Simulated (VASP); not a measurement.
# ZrO2 with optB86b-vdW: from relaxation to properties, part 3 of 4

What structure does ZrO2 take at this level, and what are its properties? The start is a cell from a database of measured crystal structures.

VASP 6.6.1; optB86b-vdW; plane waves and PAW (Zr_sv, O).

So far, gap on the k-mesh (eV): step 2 (relaxing cell and atoms (optB86b-vdW)) 3.43; step 3 (second relaxation) 3.43; step 4 (single point with fields (optB86b-vdW)) 3.43; step 6 (total and projected DOS (optB86b-vdW)) 3.34.

## (7) Volume scan with optB86b-vdW

An equation of state needs energies on both sides of the minimum, all on one mesh and cutoff.

The input, INCAR:

```
SYSTEM = ZrO2
PREC = Accurate
ENCUT = 520
EDIFF = 1E-06
NELM = 100
ISMEAR = 0
SIGMA = 0.05
LREAL = .FALSE.
ALGO = Normal
GGA = MK
AGGAC = 0
LUSE_VDW = .TRUE.
PARAM1 = 0.1234
PARAM2 = 1
LASPH = .TRUE.
NBANDS = 18
LORBIT = 11
LWAVE = .FALSE.
LCHARG = .FALSE.
KPAR = 2
ISIF = 2
```

The input, POSCAR:

```
ZrO2
1.0
    0.0000000000      2.4952745346      2.4952745346
    2.4952745346      0.0000000000      2.4952745346
    2.4952745346      2.4952745346      0.0000000000
Zr O
1 2
Direct
    0.0000000000      0.0000000000      0.0000000000
    0.2500000000      0.2500000000      0.2500000000
    0.7500000000      0.7500000000      0.7500000000
```

The input, KPOINTS:

```
Automatic mesh
0
Gamma
7 7 7
0 0 0
```

Potentials, in the order of the species: Zr_sv and O (PBE family, release 64).

Launch:

```sh
> mpirun -np 2 vasp_std
```

Output:

```text
[... set-up lines as in an earlier step ...]
 entering main loop
       N       E                     dE             d eps       ncg     rms          rms(c)
DAV:   1     0.192698059857E+03    0.19270E+03   -0.14774E+04   720   0.138E+03
DAV:   2    -0.198825174579E+02   -0.21258E+03   -0.20836E+03   872   0.366E+02
DAV:   3    -0.291541051243E+02   -0.92716E+01   -0.92317E+01   954   0.723E+01
DAV:   4    -0.294151127502E+02   -0.26101E+00   -0.26086E+00  1064   0.914E+00
DAV:   5    -0.294181071615E+02   -0.29944E-02   -0.29944E-02   886   0.907E-01    0.274E+01
DAV:   6    -0.232142866157E+02    0.62038E+01   -0.24677E+01   746   0.421E+01    0.996E+00
DAV:   7    -0.232035480700E+02    0.10739E-01   -0.12521E+00   950   0.797E+00    0.767E+00
DAV:   8    -0.231810129274E+02    0.22535E-01   -0.21218E-01   748   0.448E+00    0.104E+00
DAV:   9    -0.231755897080E+02    0.54232E-02   -0.34521E-02   850   0.129E+00    0.411E-01
DAV:  10    -0.231764576488E+02   -0.86794E-03   -0.54657E-03   742   0.765E-01    0.270E-01
DAV:  11    -0.231763409107E+02    0.11674E-03   -0.12038E-03   728   0.347E-01    0.112E-01
DAV:  12    -0.231763211797E+02    0.19731E-04   -0.10718E-04   758   0.955E-02    0.846E-03
DAV:  13    -0.231763214575E+02   -0.27778E-06   -0.50169E-06   866   0.199E-02
   1 F= -.23176321E+02 E0= -.23176321E+02  d E =-.290523E-31
```

Wall time 24 s (2 MPI ranks of Intel Xeon 6975P-C (Granite Rapids), shared host); peak memory 0.62 GiB; 46 s of CPU time.

From OUTCAR (step 7):

```text
   ENCUT  =  520.0 eV  38.22 Ry    6.18 a.u.   6.56  6.56  6.56*2*pi/ulx,y,z

   NELECT =      24.0000    total number of electrons

 E-fermi :   8.1006

 k-point     1 :       0.0000    0.0000    0.0000
  band No.  band energies     occupation
    ...
      8       2.2207      2.00000
      9       2.2207      2.00000
     10       7.2309      2.00000
     11       7.2309      2.00000
     12       7.2309      2.00000
     13      11.3015      0.00000
     14      11.3015      0.00000
     15      14.7859      0.00000
     16      17.9002      0.00000
     17      17.9002      0.00000
    ...

Total vdW correction in eV:      3.7470785

  Total        3.3642463      3.3642463      3.3642463     -0.0000000      0.0000000      0.0000000
  in kB      173.4656009    173.4656009    173.4656009     -0.0000000      0.0000000      0.0000000
  external PRESSURE =     173.4656009 kB  Pullay stress =       0.0000000 kB

 POSITION                                       TOTAL-FORCE (eV/Angst)
 -----------------------------------------------------------------------------------
      0.00000      0.00000      0.00000         0.000000      0.000000      0.000000
      1.24764      1.24764      1.24764        -0.000000     -0.000000     -0.000000
      3.74291      3.74291      3.74291         0.000000      0.000000      0.000000
 -----------------------------------------------------------------------------------
    total drift:                                0.000000      0.000000      0.000000

  FREE ENERGIE OF THE ION-ELECTRON SYSTEM (eV)
  ---------------------------------------------------
  free  energy   TOTEN  =       -23.1763214575 eV

  energy  without entropy=      -23.1763214575  energy(sigma->0) =      -23.17632146

Total vdW correction in eV:      3.7470728

[... 4 parts as in an earlier step ...]

[... 12 further parts left out ...]
```

The scan keeps the cell's shape and the fractional positions fixed.

This step gave:

- bands: 18
- irreducible k points: 20
- free energy (TOTEN): -23.18 eV
- Fermi energy: 8.101 eV
- pressure: 17.35 GPa
- valence top at k: -0.4286, 0.4286, 0
- least direct gap at k: 0, 0, 0
- gap on the k-mesh: 3.606 eV
- least direct gap on the k-mesh: 4.071 eV

The pressure here is 17.35 GPa.

## (8) Volume scan with optB86b-vdW (run 2)

INCAR is that of step 7.

The input, POSCAR:

```
ZrO2
1.0
    0.0000000000      2.5128474695      2.5128474695
    2.5128474695      0.0000000000      2.5128474695
    2.5128474695      2.5128474695      0.0000000000
Zr O
1 2
Direct
    0.0000000000      0.0000000000      0.0000000000
    0.2500000000      0.2500000000      0.2500000000
    0.7500000000      0.7500000000      0.7500000000
```

KPOINTS is that of step 7.

Launch:

```sh
> mpirun -np 2 vasp_std
```

Output:

```text
[... set-up lines as in an earlier step ...]
 entering main loop
       N       E                     dE             d eps       ncg     rms          rms(c)
DAV:   1     0.190191802929E+03    0.19019E+03   -0.14368E+04   720   0.137E+03
DAV:   2    -0.204687837629E+02   -0.21066E+03   -0.20530E+03   884   0.359E+02
DAV:   3    -0.292685435113E+02   -0.87998E+01   -0.87624E+01   940   0.713E+01
DAV:   4    -0.295129772677E+02   -0.24443E+00   -0.24427E+00   980   0.963E+00
DAV:   5    -0.295177274400E+02   -0.47502E-02   -0.47499E-02   932   0.123E+00    0.262E+01
DAV:   6    -0.232879631874E+02    0.62298E+01   -0.24994E+01   748   0.419E+01    0.944E+00
DAV:   7    -0.232659344057E+02    0.22029E-01   -0.12847E+00   942   0.811E+00    0.730E+00
DAV:   8    -0.232393190982E+02    0.26615E-01   -0.21687E-01   752   0.451E+00    0.909E-01
DAV:   9    -0.232348023536E+02    0.45167E-02   -0.31345E-02   884   0.123E+00    0.410E-01
DAV:  10    -0.232357476894E+02   -0.94534E-03   -0.54522E-03   742   0.757E-01    0.254E-01
DAV:  11    -0.232356527450E+02    0.94944E-04   -0.13647E-03   720   0.360E-01    0.134E-01
DAV:  12    -0.232356155129E+02    0.37232E-04   -0.14460E-04   768   0.111E-01    0.100E-02
DAV:  13    -0.232356157738E+02   -0.26086E-06   -0.73325E-06   870   0.237E-02
   1 F= -.23235616E+02 E0= -.23235616E+02  d E =-.237620E-16
```

Wall time 31 s (2 MPI ranks); peak memory 0.62 GiB; 59 s of CPU time.

Parts of OUTCAR (step 8):

```text
   ENCUT  =  520.0 eV  38.22 Ry    6.18 a.u.   6.61  6.61  6.61*2*pi/ulx,y,z

   NELECT =      24.0000    total number of electrons

 E-fermi :   7.7298

 k-point     1 :       0.0000    0.0000    0.0000
  band No.  band energies     occupation
    ...
      8       2.1002      2.00000
      9       2.1002      2.00000
     10       6.9909      2.00000
     11       6.9909      2.00000
     12       6.9909      2.00000
     13      10.9975      0.00000
     14      10.9975      0.00000
     15      14.3799      0.00000
     16      17.3861      0.00000
     17      17.3861      0.00000
    ...

Total vdW correction in eV:      3.7825691

  Total        2.1628968      2.1628968      2.1628968      0.0000000     -0.0000000      0.0000000
  in kB      109.1988321    109.1988321    109.1988321      0.0000000     -0.0000000      0.0000000
  external PRESSURE =     109.1988321 kB  Pullay stress =       0.0000000 kB

 POSITION                                       TOTAL-FORCE (eV/Angst)
 -----------------------------------------------------------------------------------
      0.00000      0.00000      0.00000         0.000000      0.000000      0.000000
      1.25642      1.25642      1.25642        -0.000000      0.000000      0.000000
      3.76927      3.76927      3.76927         0.000000     -0.000000     -0.000000
 -----------------------------------------------------------------------------------
    total drift:                                0.000000      0.000000      0.000000

  FREE ENERGIE OF THE ION-ELECTRON SYSTEM (eV)
  ---------------------------------------------------
  free  energy   TOTEN  =       -23.2356157738 eV

  energy  without entropy=      -23.2356157738  energy(sigma->0) =      -23.23561577

Total vdW correction in eV:      3.7825483

[... 4 parts as in an earlier step ...]

[... 12 further parts left out ...]
```

Numbers from this step:

- free energy (TOTEN): -23.24 eV
- Fermi energy: 7.730 eV
- pressure: 10.92 GPa
- gap on the k-mesh: 3.548 eV
- least direct gap on the k-mesh: 4.007 eV

The pressure falls from 17.35 to 10.92 GPa.

The run ends at a pressure of 10.92 GPa.

## (9) Volume scan with optB86b-vdW (run 3)

INCAR is that of step 8.

The input, POSCAR:

```
ZrO2
1.0
    0.0000000000      2.5301779997      2.5301779997
    2.5301779997      0.0000000000      2.5301779997
    2.5301779997      2.5301779997      0.0000000000
Zr O
1 2
Direct
    0.0000000000      0.0000000000      0.0000000000
    0.2500000000      0.2500000000      0.2500000000
    0.7500000000      0.7500000000      0.7500000000
```

KPOINTS is that of step 8.

Launch:

```sh
> mpirun -np 2 vasp_std
```

Output:

```text
[... set-up lines as in an earlier step ...]
 entering main loop
       N       E                     dE             d eps       ncg     rms          rms(c)
DAV:   1     0.187560855061E+03    0.18756E+03   -0.14566E+04   720   0.138E+03
DAV:   2    -0.210983047777E+02   -0.20866E+03   -0.20418E+03   900   0.360E+02
DAV:   3    -0.294549009826E+02   -0.83566E+01   -0.83314E+01  1070   0.685E+01
DAV:   4    -0.295913512893E+02   -0.13645E+00   -0.13637E+00   924   0.727E+00
[...]
DAV:  11    -0.232696892586E+02    0.66014E-04   -0.14248E-03   728   0.361E-01    0.145E-01
DAV:  12    -0.232696371814E+02    0.52077E-04   -0.18905E-04   762   0.126E-01    0.932E-03
DAV:  13    -0.232696377116E+02   -0.53021E-06   -0.69107E-06   876   0.231E-02
   1 F= -.23269638E+02 E0= -.23269638E+02  d E =-.245347E-21
```

Wall time 29 s (2 MPI ranks); peak memory 0.62 GiB.

From OUTCAR (step 9):

```text
  Total        1.0389711      1.0389711      1.0389711      0.0000000      0.0000000     -0.0000000
  in kB       51.3843453     51.3843453     51.3843453      0.0000000      0.0000000     -0.0000000
  external PRESSURE =      51.3843453 kB  Pullay stress =       0.0000000 kB

 POSITION                                       TOTAL-FORCE (eV/Angst)
 -----------------------------------------------------------------------------------
      0.00000      0.00000      0.00000         0.000000      0.000000      0.000000
      1.26509      1.26509      1.26509        -0.000000      0.000000      0.000000
      3.79527      3.79527      3.79527         0.000000     -0.000000     -0.000000
 -----------------------------------------------------------------------------------
    total drift:                                0.000000      0.000000      0.000000

  FREE ENERGIE OF THE ION-ELECTRON SYSTEM (eV)
  ---------------------------------------------------
  free  energy   TOTEN  =       -23.2696377116 eV

  energy  without entropy=      -23.2696377116  energy(sigma->0) =      -23.26963771

[... 1 part as in an earlier step ...]

[... 2 further parts left out ...]
[key lines of the parts left out:]
E-fermi :   7.5406
```

The pressure falls from 10.92 to 5.14 GPa.

The run ends at a pressure of 5.14 GPa.

## (10) Volume scan with optB86b-vdW (run 4)

INCAR is that of step 9.

The input, POSCAR:

```
ZrO2
1.0
    0.0000000000      2.5472743156      2.5472743156
    2.5472743156      0.0000000000      2.5472743156
    2.5472743156      2.5472743156      0.0000000000
Zr O
1 2
Direct
    0.0000000000      0.0000000000      0.0000000000
    0.2500000000      0.2500000000      0.2500000000
    0.7500000000      0.7500000000      0.7500000000
```

KPOINTS is that of step 9.

Launch:

```sh
> mpirun -np 2 vasp_std
```

Output:

```text
[... set-up lines as in an earlier step ...]
 entering main loop
       N       E                     dE             d eps       ncg     rms          rms(c)
[... 13 cycles as in an earlier step ...]
   1 F= -.23281053E+02 E0= -.23281053E+02  d E =-.172285E-10
```

It took 33 s on 2 MPI ranks; peak memory 0.62 GiB.

OUTCAR, selected parts (step 10):

```text
[... 6 parts as in an earlier step ...]

[... 1 further part left out ...]
[key lines of the parts left out:]
E-fermi :   7.1966
```

The pressure falls from 5.14 to -0.07 GPa, so it vanishes between these two volumes.

## (11) Volume scan with optB86b-vdW (run 5)

INCAR is that of step 10.

The input, POSCAR:

```
ZrO2
1.0
    0.0000000000      2.5641441736      2.5641441736
    2.5641441736      0.0000000000      2.5641441736
    2.5641441736      2.5641441736      0.0000000000
Zr O
1 2
Direct
    0.0000000000      0.0000000000      0.0000000000
    0.2500000000      0.2500000000      0.2500000000
    0.7500000000      0.7500000000      0.7500000000
```

KPOINTS is that of step 10.

Launch:

```sh
> mpirun -np 2 vasp_std
```

Output:

```text
[... set-up lines as in an earlier step ...]
 entering main loop
       N       E                     dE             d eps       ncg     rms          rms(c)
DAV:   1     0.186909574022E+03    0.18691E+03   -0.14146E+04   720   0.135E+03
DAV:   2    -0.205678903158E+02   -0.20748E+03   -0.20044E+03   876   0.353E+02
DAV:   3    -0.293427781951E+02   -0.87749E+01   -0.87430E+01   958   0.706E+01
DAV:   4    -0.296838594261E+02   -0.34108E+00   -0.34077E+00  1000   0.103E+01
[...]
DAV:  11    -0.232720589036E+02   -0.18229E-05   -0.15048E-03   728   0.358E-01    0.167E-01
DAV:  12    -0.232719713486E+02    0.87555E-04   -0.27717E-04   772   0.149E-01    0.925E-03
DAV:  13    -0.232719723373E+02   -0.98871E-06   -0.75546E-06   884   0.240E-02
   1 F= -.23271972E+02 E0= -.23271972E+02  d E =-.686233E-18
```

Wall time 29 s (2 MPI ranks); peak memory 0.62 GiB.

Parts of OUTCAR (step 11):

```text
  Total       -1.0016026     -1.0016026     -1.0016026     -0.0000000      0.0000000     -0.0000000
  in kB      -47.5936160    -47.5936160    -47.5936160     -0.0000000      0.0000000     -0.0000000
  external PRESSURE =     -47.5936160 kB  Pullay stress =       0.0000000 kB

 POSITION                                       TOTAL-FORCE (eV/Angst)
 -----------------------------------------------------------------------------------
      0.00000      0.00000      0.00000         0.000000     -0.000000     -0.000000
      1.28207      1.28207      1.28207        -0.000000     -0.000000      0.000000
      3.84622      3.84622      3.84622         0.000000      0.000000      0.000000
 -----------------------------------------------------------------------------------
    total drift:                                0.000000      0.000000      0.000000

  FREE ENERGIE OF THE ION-ELECTRON SYSTEM (eV)
  ---------------------------------------------------
  free  energy   TOTEN  =       -23.2719723373 eV

  energy  without entropy=      -23.2719723373  energy(sigma->0) =      -23.27197234

[... 1 part as in an earlier step ...]

[... 2 further parts left out ...]
[key lines of the parts left out:]
E-fermi :   7.0606
```

The pressure falls from -0.07 to -4.76 GPa.

The run ends at a pressure of -4.76 GPa.

## (12) Volume scan with optB86b-vdW (run 6)

INCAR is that of step 11.

The input, POSCAR:

```
ZrO2
1.0
    0.0000000000      2.5807949270      2.5807949270
    2.5807949270      0.0000000000      2.5807949270
    2.5807949270      2.5807949270      0.0000000000
Zr O
1 2
Direct
    0.0000000000      0.0000000000      0.0000000000
    0.2500000000      0.2500000000      0.2500000000
    0.7500000000      0.7500000000      0.7500000000
```

KPOINTS is that of step 11.

Launch:

```sh
> mpirun -np 2 vasp_std
```

Output:

```text
[... set-up lines as in an earlier step ...]
 entering main loop
       N       E                     dE             d eps       ncg     rms          rms(c)
DAV:   1     0.190476165234E+03    0.19048E+03   -0.14421E+04   720   0.136E+03
DAV:   2    -0.207543397547E+02   -0.21123E+03   -0.20542E+03   908   0.355E+02
DAV:   3    -0.294520481446E+02   -0.86977E+01   -0.86539E+01   998   0.695E+01
DAV:   4    -0.297085703998E+02   -0.25652E+00   -0.25637E+00   992   0.920E+00
[...]
DAV:  11    -0.232445329585E+02   -0.49039E-05   -0.13855E-03   732   0.348E-01    0.160E-01
DAV:  12    -0.232444531810E+02    0.79778E-04   -0.30658E-04   786   0.157E-01    0.882E-03
DAV:  13    -0.232444530567E+02    0.12426E-06   -0.49658E-06   850   0.208E-02
   1 F= -.23244453E+02 E0= -.23244453E+02  d E =-.126873E-24
```

It took 30 s on 2 MPI ranks; peak memory 0.61 GiB.

(Continued in part 4 of 4.)

[Lines on the potential files, build, host, timing and source positions are cut from VASP's logs without a mark.]

[Logs are printed without paths, hosts, clocks, repeated set-up lines and the standing remarks that a program may print on its own settings, such as how far it seeks lower states.]

[Hosts, paths, dates, database ids (printed as entryN), source tags and the programs' standing remarks are cut or masked in the printed files.]

[A measured line is paired with the nearest computed mode of its activity, which favours agreement.]

[In band tables of VASP the shares of atoms and orbitals are scaled to a sum of 1 inside the atoms' spheres.]
